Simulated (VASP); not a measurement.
# CdBr2 (P6_3mc) in VASP: single point with LDA

Aim: the single point of CdBr2 with LDA.

Everything below comes from runs of VASP 6.6.1. Logs are shortened: lines on timing, memory, paths and dates and some standing lists are left out, and cuts for length are marked.

### Step 1. The structure

It takes space group P6_3mc (No. 186, hexagonal). The conventional cell has a = 3.985 Å, b = 3.985 Å, c = 12.561 Å, α = 90.00°, β = 90.00°, γ = 120.00°. Cd (site symmetry 3m) is surrounded by 6 Br at 2.79 Å. Br (site symmetry 3m) is surrounded by 3 Cd at 2.79 Å. Br (site symmetry 3m) is surrounded by 3 Cd at 2.79 Å.

### Step 2. Single point, LDA

Contents of INCAR:

```
SYSTEM = CdBr2
PREC     = Accurate       ! precision mode
ENCUT    = 520            ! plane-wave cutoff, eV
EDIFF    = 1E-7           ! SCF threshold, eV
ISMEAR   = -1             ! smearing method
SIGMA    = 0.1            ! smearing width, eV
LREAL    = .FALSE.        ! projectors in reciprocal space
LASPH    = .TRUE.         ! aspherical terms in the spheres
NELM     = 60             ! most SCF steps
ALGO     = Normal         ! electronic algorithm
ISIF     = 2              ! what is computed and relaxed
LWAVE    = .FALSE.        ! write WAVECAR
LCHARG   = .TRUE.         ! write CHGCAR
GGA      = CA             ! functional
LELF     = .TRUE.         ! ELF
LVHAR    = .TRUE.       
NBANDS   = 35             ! bands
```

Contents of KPOINTS:

```
Automatic mesh
0
G
  6 6 2
  0 0 0
```

Contents of POSCAR:

```
CdBr2
1.0
    3.9850000000      0.0000000000      0.0000000000
   -1.9925000000      3.4511112341      0.0000000000
    0.0000000000      0.0000000000     12.5610000000
Cd Br
2 4
Direct
    0.3333333333      0.6666666667      0.3750000000
    0.6666666667      0.3333333333      0.8750000000
    0.3333333333      0.6666666667      0.0000000000
    0.6666666667      0.3333333333      0.5000000000
    0.0000000000      0.0000000000      0.2500000000
    0.0000000000      0.0000000000      0.7500000000
```

Potentials or basis: VASP PAW LDA potentials, release 64 (Cd, Br).

Started as:

```console
$ cat potpaw_LDA.64/Cd/POTCAR potpaw_LDA.64/Br/POTCAR > POTCAR
$ mpirun -np 1 vasp_std > vasp.out
```

OUTCAR:

```text
SYSTEM = CdBr2
   PREC = Accurate
   ENCUT = 520
   EDIFF = 1E-7
   ISMEAR = -1
   LREAL = .FALSE.
   LASPH = .TRUE.
   NELM = 60
   ISIF = 2
   GGA = CA

 ion  position               nearest neighbor table
   1  0.333  0.667  0.375-   5 2.79   4 2.79   4 2.79   5 2.79   5 2.79   4 2.79
   2  0.667  0.333  0.875-   3 2.79   6 2.79   3 2.79   6 2.79   6 2.79   3 2.79
   3  0.333  0.667  0.000-   2 2.79   2 2.79   2 2.79
   4  0.667  0.333  0.500-   1 2.79   1 2.79   1 2.79
   5  0.000  0.000  0.250-   1 2.79   1 2.79   1 2.79
   6  0.000  0.000  0.750-   2 2.79   2 2.79   2 2.79

  LATTYP: Found a hexagonal cell.
 ALAT       =     3.9850000000
 C/A-ratio  =     3.1520702635

  Lattice vectors:

 A1 = (   3.9850000000,   0.0000000000,   0.0000000000)
 A2 = (  -1.9925000000,   3.4511112341,   0.0000000000)
 A3 = (   0.0000000000,   0.0000000000,  12.5610000000)

Analysis of symmetry for initial positions (statically):
=====================================================================
 Subroutine PRICEL returns:
 Original cell was already a primitive cell.

 Routine SETGRP: Setting up the symmetry group for a
 hexagonal supercell.

 Subroutine GETGRP returns: Found 12 space group operations
 (whereof  6 operations were pure point group operations)
 out of a pool of 24 trial point group operations.

The static configuration has the point symmetry C_3v.
 The point group associated with its full space group is C_6v.

Analysis of symmetry for dynamics (positions and initial velocities):
=====================================================================
 Subroutine PRICEL returns:
 Original cell was already a primitive cell.

 Routine SETGRP: Setting up the symmetry group for a
 hexagonal supercell.

 Subroutine GETGRP returns: Found 12 space group operations
 (whereof  6 operations were pure point group operations)
 out of a pool of 24 trial point group operations.

The dynamic configuration has the point symmetry C_3v.
 The point group associated with its full space group is C_6v.

 Subroutine INISYM returns: Found 12 space group operations
 (whereof  6 operations are pure point group operations),
 and found     1 'primitive' translations

----------------------------------------------------------------------------------------

                                     Primitive cell

  volume of cell :     172.7474

  direct lattice vectors                    reciprocal lattice vectors
     3.985000000  0.000000000  0.000000000     0.250941029  0.144880871  0.000000000
    -1.992500000  3.451111234  0.000000000     0.000000000  0.289761741  0.000000000
     0.000000000  0.000000000 12.561000000     0.000000000  0.000000000  0.079611496

  length of vectors
     3.985000000  3.985000000 12.561000000     0.289761741  0.289761741  0.079611496

  position of ions in fractional coordinates (direct lattice)
     0.333333333  0.666666667  0.375000000
     0.666666667  0.333333333  0.875000000
     0.333333333  0.666666667  0.000000000
     0.666666667  0.333333333  0.500000000
     0.000000000  0.000000000  0.250000000
     0.000000000  0.000000000  0.750000000

  ion indices of the primitive-cell ions
   primitive index   ion index
                 1           1
                 2           2
                 3           3
                 4           4
                 5           5
                 6           6

----------------------------------------------------------------------------------------

 KPOINTS: Automatic mesh

Automatic generation of k-mesh.
 Grid dimensions read from file:
 generate k-points for:    6    6    2

 Generating k-lattice:

  Cartesian coordinates                     Fractional coordinates (reciprocal lattice)
     0.041823505  0.024146812  0.000000000     0.166666667  0.000000000  0.000000000
     0.000000000  0.048293624  0.000000000     0.000000000  0.166666667  0.000000000
     0.000000000  0.000000000  0.039805748     0.000000000  0.000000000  0.500000000

  Length of vectors
     0.048293624  0.048293624  0.039805748

  Shift w.r.t. Gamma in fractional coordinates (k-lattice)
     0.000000000  0.000000000  0.000000000

 Subroutine IBZKPT returns following result:
 ===========================================

 Found     14 irreducible k-points:

 Following reciprocal coordinates:
            Coordinates               Weight
  0.000000  0.000000  0.000000      1.000000
  0.166667 -0.000000  0.000000      6.000000
  0.333333 -0.000000  0.000000      6.000000
  0.500000 -0.000000  0.000000      3.000000
  0.166667  0.166667  0.000000      6.000000
  0.333333  0.166667  0.000000     12.000000
  0.333333  0.333333  0.000000      2.000000
  0.000000  0.000000  0.500000      1.000000
  0.166667 -0.000000  0.500000      6.000000
  0.333333 -0.000000  0.500000      6.000000
  0.500000 -0.000000  0.500000      3.000000
  0.166667  0.166667  0.500000      6.000000
  0.333333  0.166667  0.500000     12.000000
  0.333333  0.333333  0.500000      2.000000
   k-points           NKPTS =     14   k-points in BZ     NKDIM =     14   number of bands    NBANDS=     35
   number of dos      NEDOS =    301   number of ions     NIONS =      6
   total plane-waves  NPLWV =  86400
   dimension x,y,z NGX =    30 NGY =   30 NGZ =   96
   dimension x,y,z NGXF=    60 NGYF=   60 NGZF=  192
   ions per type =               2   4
   NGX,Y,Z   is equivalent  to a cutoff of  12.52, 12.52, 12.71 a.u.
   NGXF,Y,Z  is equivalent  to a cutoff of  25.03, 25.03, 25.41 a.u.
 SYSTEM =  CdBr2
   PREC   = accura    normal or accurate (medium, high low for compatibility)
   ISTART =      0    job   : 0-new  1-cont  2-samecut
   ICHARG =      2    charge: 1-file 2-atom 10-const
   ISPIN  =      1    spin polarized calculation?
   LNONCOLLINEAR =      F non collinear calculations
   LSORBIT =      F    spin-orbit coupling
   LASPH  =      T    aspherical Exc in radial PAW
   ENCUT  =  520.0 eV  38.22 Ry    6.18 a.u.   7.41  7.41 23.36*2*pi/ulx,y,z
   NELM   =     60;   NELMIN=  2; NELMDL= -5     # of ELM steps
   EDIFF  = 0.1E-06   stopping-criterion for ELM
   LREAL  =      F    real-space projection
   EDIFFG = 0.1E-05   stopping-criterion for IOM
   NSW    =      0    number of steps for IOM
   IBRION =     -1    ionic relax: 0-MD 1-quasi-New 2-CG
   NFREE  =      0    steps in history (QN), initial steepest desc. (CG)
   ISIF   =      2    stress and relaxation
   ISYM   =      2    0-nonsym 1-usesym 2-fastsym
   POTIM  = 0.5000    time-step for ionic-motion
   TEBEG  =    0.0;   TEEND  =   0.0 temperature during run
   PSTRESS=    0.0 pullay stress
   NELECT =      52.0000    total number of electrons
   NUPDOWN=      -1.0000    fix difference up-down
   EMIN   =  10.00;   EMAX   =-10.00  energy-range for DOS
   EFERMI =   0.00;   METHOD = LEGACY
   ISMEAR =    -1;   SIGMA  =   0.10  broadening in eV -4-tet -1-fermi 0-gaus
   EFERMI_NEDOS =   21; number of points for ismear=-14 and -15
   IALGO  =     38    algorithm
   IMIX   =      4    mixing-type and parameters
     AMIX     =   0.40;   BMIX     =  1.00
     AMIX_MAG =   1.60;   BMIX_MAG =  1.00
  volume/ion in A,a.u.               =      28.79       194.29
  Fermi-wavevector in a.u.,A,eV,Ry     =   1.097165  2.073342 16.378312  1.203772
  Thomas-Fermi vector in A             =   2.233521
   LORBIT       =      0    0 simple, 1 ext, 2 COOP (PROOUT), +10 PAW based schemes
   GGA     = CA    functional components
   LHFCALC =     F    Hartree Fock is set to
   AEXX    =    0.0000 exact exchange contribution
   IVDW    =     0    specifies the selected vdW correction
   LEPSILON=     F    determine dielectric tensor
   LRPA    =     F    only Hartree local field effects (RPA)
 non-spin polarized calculation
  energy-cutoff  :      520.00
  volume of cell :      172.75
 maximum number of plane-waves:      4721
 NGX is ok and might be reduce to    30
   NGX = 15   NGY = 15   NGZ = 47

 number of electron      52.0000005 magnetization

 Free energy of the ion-electron system (eV)
  ---------------------------------------------------
  ext. energy  EPLUGINS =         0.00000000
  ---------------------------------------------------
  free energy    TOTEN  =       -16.48122517 eV

  energy without entropy =      -16.48122358  energy(sigma->0) =      -16.48122437

 E-fermi :   1.2057     XC(G=0):  -9.1749

 val. band max:       -0.2625040214   @ k =   0.0000   0.0000   0.0000
 cond. band min:       2.2879333075   @ k =   0.0000   0.0000   0.0000
 fundamental gap:      2.5504373289
 Fermi energy:         1.2056514493

 k-point     1 :       0.0000    0.0000    0.0000
  band No.  band energies     occupation
      1     -14.1012      2.00000
      2     -13.9393      2.00000
      3     -13.6747      2.00000
      4     -13.4807      2.00000
      5      -7.2470      2.00000
      6      -7.2470      2.00000
[... 27 lines left out ...]
     34       7.7295      0.00000
     35       9.2994      0.00000

 k-point     2 :       0.1667   -0.0000    0.0000
  band No.  band energies     occupation
      1     -13.9894      2.00000
      2     -13.8416      2.00000
      3     -13.6397      2.00000
      4     -13.4702      2.00000
      5      -7.2128      2.00000
      6      -7.2108      2.00000
[... 27 lines left out ...]
     34       8.1130      0.00000
     35       8.6280      0.00000

 k-point     3 :       0.3333   -0.0000    0.0000
  band No.  band energies     occupation
      1     -13.7384      2.00000
      2     -13.6353      2.00000
      3     -13.5679      2.00000
      4     -13.4606      2.00000
      5      -7.1791      2.00000
      6      -7.1758      2.00000
[... 27 lines left out ...]
     34       8.0554      0.00000
     35       8.5755      0.00000
[... 343 lines left out ...]
 k-point    13 :       0.3333    0.1667    0.5000
  band No.  band energies     occupation
      1     -13.5730      2.00000
      2     -13.5730      2.00000
      3     -13.4863      2.00000
      4     -13.4863      2.00000
      5      -7.1442      2.00000
      6      -7.1442      2.00000
[... 27 lines left out ...]
     34       7.8976      0.00000
     35       8.6346      0.00000

 k-point    14 :       0.3333    0.3333    0.5000
  band No.  band energies     occupation
      1     -13.4942      2.00000
      2     -13.4942      2.00000
      3     -13.4929      2.00000
      4     -13.4929      2.00000
      5      -7.0477      2.00000
      6      -7.0477      2.00000
[... 27 lines left out ...]
     34       8.4965      0.00000
     35       8.8891      0.00000

------------------------ aborting loop because EDIFF is reached ----------------------------------------

  FORCE on cell =-STRESS in cart. coord.  units (eV):
  Direction    XX          YY          ZZ          XY          YZ          ZX
  --------------------------------------------------------------------------------------
  -------------------------------------------------------------------------------------
  Total       -2.3890934     -2.3890934     -2.2995277      0.0000000      0.0000000     -0.0000000
  in kB      -22.1580844    -22.1580844    -21.3273906      0.0000000      0.0000000     -0.0000000
  external PRESSURE =     -21.8811865 kB  Pullay stress =       0.0000000 kB

 VOLUME and BASIS-vectors are now :
 -----------------------------------------------------------------------------
  energy-cutoff  :      520.00
  volume of cell :      172.75
      direct lattice vectors                 reciprocal lattice vectors
     3.985000000  0.000000000  0.000000000     0.250941029  0.144880871  0.000000000
    -1.992500000  3.451111234  0.000000000     0.000000000  0.289761741  0.000000000
     0.000000000  0.000000000 12.561000000     0.000000000  0.000000000  0.079611496

 POSITION                                       TOTAL-FORCE (eV/Angst)
 -----------------------------------------------------------------------------------
     -0.00000      2.30074      4.71037         0.000000      0.000000      0.000692
      1.99250      1.15037     10.99087        -0.000000     -0.000000      0.000692
     -0.00000      2.30074      0.00000         0.000000      0.000000     -0.267329
      1.99250      1.15037      6.28050        -0.000000     -0.000000     -0.267329
      0.00000      0.00000      3.14025        -0.000000     -0.000000      0.266637
      0.00000      0.00000      9.42075         0.000000      0.000000      0.266637
 -----------------------------------------------------------------------------------
    total drift:                                0.000000     -0.000000      0.000055

  FREE ENERGIE OF THE ION-ELECTRON SYSTEM (eV)
  ---------------------------------------------------
  free  energy   TOTEN  =       -16.4812251651 eV

  energy  without entropy=      -16.4812235792  energy(sigma->0) =      -16.48122437
```

It took 79 s on 1 thread of Intel Xeon Platinum 8259CL at 2.50GHz (Skylake/Cascade Lake), shared host; peak memory 0.26 GiB.

What came out:

| Item | Value |
| --- | --- |
| Free energy | -16.4812 eV |
| Pressure | -2.2 GPa |
| Largest force | 0.267 eV/Å |
| Band gap on the k mesh | 2.55 eV, direct |

Forces in eV/Å, atoms in the order of the input:
```
Cd   0.000  0.000  0.001
Cd   0.000  0.000  0.001
Br   0.000  0.000 -0.267
Br   0.000  0.000 -0.267
Br   0.000  0.000  0.267
Br   0.000  0.000  0.267
```

Stress tensor (GPa, compression positive):
```
-2.22  0.00  0.00
 0.00 -2.22  0.00
 0.00  0.00 -2.13
```

Caveat: the cell's inner coordinates are idealised or old, which leaves forces on the atoms.
